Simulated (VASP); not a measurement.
The cell holds one Ta (bcc) (110) slab, with vacuum along c, ions free to move until forces fall under 0.03 eV/Å, no reconstruction beyond this cell, dipole correction on.

```xyz
4
Lattice="2.8749 0.0000 0.0000 -0.9583 2.7105 0.0000 0.0000 0.0000 24.4786" Properties=species:S:1:pos:R:3 pbc="T T T"
Ta     1.9166     0.6776     8.8260
Ta     0.0000     2.0328    11.0595
Ta     1.9166     0.6776    13.4190
Ta     0.0000     2.0328    15.6526
```

Method: PBE GGA, VASP's PBE PAW potentials (set 64) (plane waves; VASP). Settings: 400 eV cut-off, 10×10×1 Γ-centred mesh, first-order Methfessel-Paxton smearing of 0.10 eV, potentials Ta_pv.

Slab and bulk use different k-meshes, so the surface energy is good to a few per cent at best. Unless said otherwise, spin-orbit coupling is left out, though it shifts the bands of the heavy elements here.

Problem. Predict its surface energy, work function, band gap (on the k-mesh).

Solution. 
- surface energy: 2.33 J/m^2
- work function: 4.88 eV
- band gap (on the k-mesh): none (metal, semimetal or under 0.01 eV)

Measured: work function 4.74 eV (computed value off by +0.14 eV), as given by Richard Tran et al., Surface Science (2019), arXiv:1902.07811.

The cell is a thin slab with vacuum, built from Ta (bcc): (110) face.
